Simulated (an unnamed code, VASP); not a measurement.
# Se (Selenium) in two plane-wave programs

Aim: how closely do two programs agree when they are given the same cell, functional and k mesh? The structure shown comes from an earlier run, which isn't shown and may have moved the atoms alone.

Method: plane waves, with VASP 6.6.1 beside it; LDA and PBEsol, in the unnamed code.

### 1. The starting structure

The structure is trigonal, space group P3_121 (No. 152). The conventional cell has a = 3.950 Å, b = 3.950 Å, c = 5.115 Å, α = 90.00°, β = 90.00°, γ = 120.00°. Se has 2 Se at 2.44 Å nearest.

### 2. The unnamed code: elastic constants, LDA

The unnamed code runs on its default PAW (the set named soft_2) files.

Elastic constants are differences of stresses under small strains, so they test the stress and the mesh.

input.yaml reads:

```yaml
crystal:
  lattice:
    - [3.9497451648, 0.0, 0.0]
    - [-1.9748725824, 3.4205796512, 0.0]
    - [0.0, 0.0, 5.1153905263]
  atoms:
    - { symbol: Se, position: [0.2554743605, 0.0, 0.3333333333] }
    - { symbol: Se, position: [0.0, 0.2554743605, 0.6666666667] }
    - { symbol: Se, position: [0.7445256395, 0.7445256395, 0.0] }
kpoints:
  mp_grid: { grid: [6, 6, 6] }
hamiltonian:
  xc: lda
scf:
  occupations: { method: gaussian, width: 0.02 }
output:
  forces: true
  stress: true
  eigenvalues: true
elastic:
  mode: relaxed_ion
  stencil: two_point
```

Launch:

```sh
dft run input.yaml --threads 4 --pin off --max-ram 8192MiB --backend cpu --events-out ev --progress --plain --runs-dir out
```

Numbers of over 12 decimals in the logs are rounded to 6 here.

The log of the run:

```text
Engine: dft, aarch64-unknown-linux-gnu
Pseudopotentials: kind: paw
Pseudopotential: Se, paw, valence charge 16, recommended cutoff 420 eV (normal), Se.paw
Functional definition: SPW92
  exchange = slater_x
  correlation = pw_c
Crystal: 3 atoms, lattice volume = 69.111 Å³
Basis set: ecut = 420 eV, 1385 PW (Γ)
Bands: 29, of which v1, the nominal top of the filled ones, is band 24 counted from 1 (23 counted from 0)
Symmetry: 6 space group operations
Space group: P3121 (ITA 152), of the structure as read, at distance tolerance 4.1e-5 Å
k-points: 34 of 216 (time reversal used)
Non-local potential: Se, projectors of the file, l = 0: 2, l = 1: 2, l = 2: 3, l = 3: 1
PAW form: soft (Blöchl's): semilocal exchange-correlation on the pseudo side does not see the compensation charge
PAW frozen core: Se, regenerated for the run's functional, and the local potential with it (the file was generated under x = pbe(κ = 0.804, μ = 0.219515), c = pbe(β = 0.066725))
PAW one-centre angular grid: Se, 590 points (default); XC on 64 Gauss nodes
Initial density: superposition of atomic densities (neutral atoms: chi_scale 0, normalization atom), corrected by the library's trained network
Initial wavefunctions: pseudopotential atomic-orbital guess
Functional: x = slater, c = lda
SCF iter   1: F=—  HF=-16149.778014 eV  |F-HF|=—  |Δ(HF+E_count)|=         —  Δρ=5.48e-3  dr2=9.72e-3  ethr=1.77e-3  ⟨swp⟩=6.2  Hψ=4209  notcnv=0
preconditioner: auto → Resta (q_TF=auto, 2.567 Å⁻¹)  ε∞=4.3  [insulator: Δε(μ)=0.286 eV  Ē_g=10.502 eV  σ=0.020 eV  W_gap=1.00  n_scr=22 (ndim 8)  ℏωp=19.0 eV  f_vac=0.031  D(μ)=0.00/eV (n_scr^D=0)  ε∞_Penn≈4.3]
SCF iter   2: F=—  HF=-16149.775528 eV  |F-HF|=—  |Δ(HF+E_count)|=   2.49e-3  Δρ=2.97e-3  dr2=3.17e-3  ethr=2.03e-5  ⟨swp⟩=1.9  Hψ=1380  notcnv=0  defer=11
SCF iter   3: F=—  HF=-16149.774643 eV  |F-HF|=—  |Δ(HF+E_count)|=   8.85e-4  Δρ=2.22e-4  dr2=2.82e-5  ethr=6.59e-6  ⟨swp⟩=2.0  Hψ=1394  notcnv=0  defer=11
SCF iter   4: F=—  HF=-16149.774642 eV  |F-HF|=—  |Δ(HF+E_count)|=   1.14e-6  Δρ=8.98e-5  dr2=4.76e-6  ethr=5.88e-8  ⟨swp⟩=2.0  Hψ=1741  notcnv=0  defer=11
SCF iter   5: F=—  HF=-16149.774643 eV  |F-HF|=—  |Δ(HF+E_count)|=   9.78e-7  Δρ=2.12e-5  dr2=3.66e-7  ethr=9.91e-9  ⟨swp⟩=2.0  Hψ=1752  notcnv=0  defer=11
SCF iter   6: F=—  HF=-16149.774643 eV  |F-HF|=—  |Δ(HF+E_count)|=   1.26e-7  Δρ=6.08e-6  dr2=3.21e-8  ethr=7.62e-10  ⟨swp⟩=2.0  Hψ=1768  notcnv=0  defer=11
SCF iter   7: F=—  HF=-16149.774643 eV  |F-HF|=—  |Δ(HF+E_count)|=   7.56e-9  Δρ=1.26e-6  dr2=1.44e-9  ethr=6.68e-11  ⟨swp⟩=2.8  Hψ=1853  notcnv=0  defer=11
SCF iter   8: F=—  HF=-16149.774643 eV  |F-HF|=—  |Δ(HF+E_count)|=  2.60e-10  Δρ=2.01e-7  dr2=3.36e-11  ethr=3.01e-12  ⟨swp⟩=2.0  Hψ=1258  notcnv=0  defer=11
SCF iter   9: F=—  HF=-16149.774643 eV  |F-HF|=—  |Δ(HF+E_count)|=  7.28e-12  Δρ=3.69e-8  dr2=1.13e-12  ethr=7.00e-14 (applied; sched 1.00e-12)  ⟨swp⟩=2.0  Hψ=1253  notcnv=0  defer=34
SCF iter  10: F=-16149.774643 eV  HF=-16149.774643 eV  |F-HF|=1.82e-12  |Δ(HF+E_count)|=  3.64e-12  Δρ=5.72e-9  dr2=2.60e-14  ethr=1.00e-12  ⟨swp⟩=7.4  Hψ=4162  notcnv=0
SCF 1 converged in 10 iterations: F = -16149.774643 eV  dr2 = 2.60e-14
  greatest PAW one-centre occupation: 1.000 electrons in one spin orbital (limit 2), on the Se atom at site 1 (counted from 0), in its partial waves of l = 2
relax step   1: F+E_penalty+E_count = -16149.77464285 eV  Δ(F+E_penalty+E_count) = +0.000e0 eV  max|allowed force component| = 2.642e-4 eV/Å  Δτ_max = 0.0000 Å  (10 SCF iters, accepted)
[...]
relax step   1: F+E_penalty+E_count = -16149.77458070 eV  Δ(F+E_penalty+E_count) = +0.000e0 eV  max|allowed force component| = 1.274e-2 eV/Å  Δτ_max = 0.0000 Å  (10 SCF iters, accepted)
[...]
relax step   2: F+E_penalty+E_count = -16149.77460393 eV  Δ(F+E_penalty+E_count) = -2.323e-5 eV  max|allowed force component| = 1.391e-4 eV/Å  Δτ_max = 0.0014 Å  (8 SCF iters, accepted)
[...]
relax step   3: F+E_penalty+E_count = -16149.77460393 eV  Δ(F+E_penalty+E_count) = -2.985e-9 eV  max|allowed force component| = 1.050e-6 eV/Å  Δτ_max = 0.0000 Å  (6 SCF iters, accepted)
iter 1 solved again at ethr=1.00e-12 eV; its pass at ethr=3.10e-3 eV (dr2=1.07e-14 eV) is discarded
SCF iter   1: F=—  HF=-16149.774604 eV  |F-HF|=—  |Δ(HF+E_count)|=         —  Δρ=3.27e-9  dr2=7.91e-15  ethr=1.00e-12  ⟨swp⟩=1.7  Hψ=7813  notcnv=0
SCF iter   2: F=-16149.774604 eV  HF=-16149.774604 eV  |F-HF|=0.00e0  |Δ(HF+E_count)|=    0.00e0  Δρ=2.04e-9  dr2=3.37e-15  ethr=1.00e-12  ⟨swp⟩=4.9  Hψ=8084  notcnv=0
SCF 30 converged in 2 iterations: F = -16149.774604 eV  dr2 = 3.37e-15
SCF converged after 9 iterations
Free energy (F): -16149.774643 eV
Harris-Foulkes:  -16149.774643 eV  (|F-HF|=0.00e0)
Internal energy: -16149.774643 eV  (E = F + TS)
E sigma→0 (E₀):  -16149.774643 eV
Fermi energy:    9.251431 eV
--- Per-component energies (eV) ---
  E_band       = -1140.254054
  E_kinetic    = 354.362119
  E_local      = -6984.699938  (includes V_loc(G=0)·N_el)
  E_nonlocal   = -1763.029126
  E_hartree    = 3455.925332
  E_xc         = -310.173522
  E_vxc        = -294.572886  (∫ρ·V_xc dr)
  E_paw        = -5483.038533  (= ΣΔE_a)
  E_vpaw       = 635.836876  (= ΣTr[D̂ρ^β])
  E_aug_tail   = -0.001764  (compensation charges beyond the density's cutoff)
  E_ewald      = -5425.771298
  E_core_change = 6.652087  (= ΣΔE_core)
  E_smearing   = -0.000000  (= −TS)
  E_closure    = -0.000000  (closes the sum)
  Σ components = -16149.774643   (vs F -16149.774643, Δ=0.00e0)
--- Forces (eV/Å), atoms counted from 1 ---
  atom   1  Se     0.00000003     0.00000000     0.00000000
  atom   2  Se    -0.00000002     0.00000003    -0.00000000
  atom   3  Se    -0.00000002    -0.00000003     0.00000000
  max |Σ_I F_I| component: 9.25e-18 eV/Å
--- Stress (GPa, compression-positive) ---
       -0.022182       0.000000       0.000000
       -0.000000      -0.022182      -0.000000
        0.000000       0.000000      -0.009646
  P = ⅓ Tr σ = -0.0180 GPa (-0.180 kbar)
--- Band table (eV; the first three rows and the last of 34) ---
  k-point 0: bands = [... 20 lower, 5.6595, 7.1189, 7.1189, 8.3949, 10.4260, 10.4260, 11.0856, 15.3112, ... 1 higher]
  k-point 1: bands = [... 20 lower, 5.9993, 7.1294, 7.2764, 8.3285, 10.2057, 10.2465, 10.7624, 15.1265, ... 1 higher]
  k-point 2: bands = [... 20 lower, 6.0799, 7.3698, 7.4865, 8.1144, 9.8686, 9.9586, 10.1812, 14.6276, ... 1 higher]
  k-point 33: bands = [... 20 lower, 3.1714, 7.8667, 9.1035, 9.1035, 9.3984, 11.0564, 11.0564, 16.2723, ... 1 higher]
--- Elastic constants: 3 strain directions × 2 members + reference (group order 6) ---
  dense FFT box of the reference and of every strained cell: 27×27×36
  strains applied: 11, 33, 23; error gains: componentwise 1.00 (the most a stress slope's error grows in a printed constant), spectral 1.41 (1 for all six strains in a standard setting)
  reference relaxed by the batch: 3 steps; max|allowed force component| 2.64e-4 eV/Å at the deck's positions, 8.51e-9 at the last accepted step, 3.42e-8 by the solve of record
  largest displacement 2.9e-5 Å; the constants are those of the deck's cell at these positions:
  atoms:
    - { symbol: Se, position: [0.255482, 0.0, 0.333333] }
    - { symbol: Se, position: [0.0, 0.255482, 0.666667] }
    - { symbol: Se, position: [0.744518, 0.744518, 0] }
  C = ∂σ_k/∂η_j (tension-positive GPa; Voigt order 11 22 33 23 13 12):
        50.016     14.703     35.606     16.341      0.000     -0.000
        14.703     50.016     35.606    -16.341      0.000      0.000
        35.620     35.620    117.406     -0.000      0.000      0.000
        16.342    -16.342     -0.000     46.670      0.000      0.000
         0.000      0.000      0.000      0.000     46.670     16.342
         0.000     -0.000      0.000      0.000     16.341     17.656
  reference stress σ⁰ (GPa):      0.022      0.022      0.010      0.000     -0.000      0.000
  C* (energy form; C + prestress term) asymmetry max|C*_kj − C*_jk| = 7.642e-4 GPa — a small one proves nothing (zero by symmetry where the batch's group is 432, −43m or m−3m); a large one is finite-difference/SCF noise where every solve meets its electron count
  moduli (Voigt/Reuss/Hill, GPa): K = 43.26/32.22/37.74   G = 30.97/17.71/24.34   E = 60.10   ν = 0.235
  mechanically stable: yes (min eigenvalue of sym C = 10.31 GPa)
  strain η (Voigt 11):  stress-route row diagonal C_11 = 50.02 GPa, energy-path curvature d²(F+E_count+ΔE)/dδ²/Ω₀ = 50.47 GPa
         δ    σ_11 (GPa)             F (eV)   n_scf  n_hpsi   n_pw
    -2.000e-3      -0.0792      -16149.7746219       2   16623   1386   relax 4 steps, max|allowed force component| 2.62e-5 eV/Å
     2.000e-3       0.1208      -16149.7745742       2   16551   1386   relax 3 steps, max|allowed force component| 1.72e-5 eV/Å
  strain η (Voigt 33):  stress-route row diagonal C_33 = 117.41 GPa, energy-path curvature d²(F+E_count+ΔE)/dδ²/Ω₀ = 116.95 GPa
         δ    σ_33 (GPa)             F (eV)   n_scf  n_hpsi   n_pw
    -2.000e-3      -0.2257      -16149.7745579       2    8171   1386   relax 3 steps, max|allowed force component| 5.41e-7 eV/Å
     2.000e-3       0.2439      -16149.7745339       2    8195   1386   relax 3 steps, max|allowed force component| 5.20e-7 eV/Å
  strain η (Voigt 23):  stress-route row diagonal C_44 = 46.67 GPa, energy-path curvature d²(F+E_count+ΔE)/dδ²/Ω₀ = 46.41 GPa
         δ    σ_23 (GPa)             F (eV)   n_scf  n_hpsi   n_pw
    -2.000e-3      -0.0929      -16149.7746039       2   16565   1386   relax 4 steps, max|allowed force component| 1.52e-6 eV/Å
     2.000e-3       0.0938      -16149.7746039       2   16559   1386   relax 3 steps, max|allowed force component| 1.05e-6 eV/Å
```

It took 51 s on 4 threads of Arm Neoverse V2, shared host; peak memory 0.41 GiB.

In the SCF lines HF is the Harris–Foulkes energy and dr2 the Hartree energy of the density residual, in eV; the loop may stop once dr2 is under the threshold and the program's other checks hold. Hψ counts applications of the Hamiltonian.

(Continued in part 2 of 3.)

[Lines on the potential files, build, host, timing and source positions are cut from VASP's logs without a mark.]

[Logs are printed without paths, hosts, clocks, repeated set-up lines and the standing remarks that a program may print on its own settings, such as how far it seeks lower states.]

[Hosts, paths, dates, database ids (printed as entryN), source tags and the programs' standing remarks are cut or masked in the printed files.]

[VASP runs that did not converge can be left out without a line of their own.]
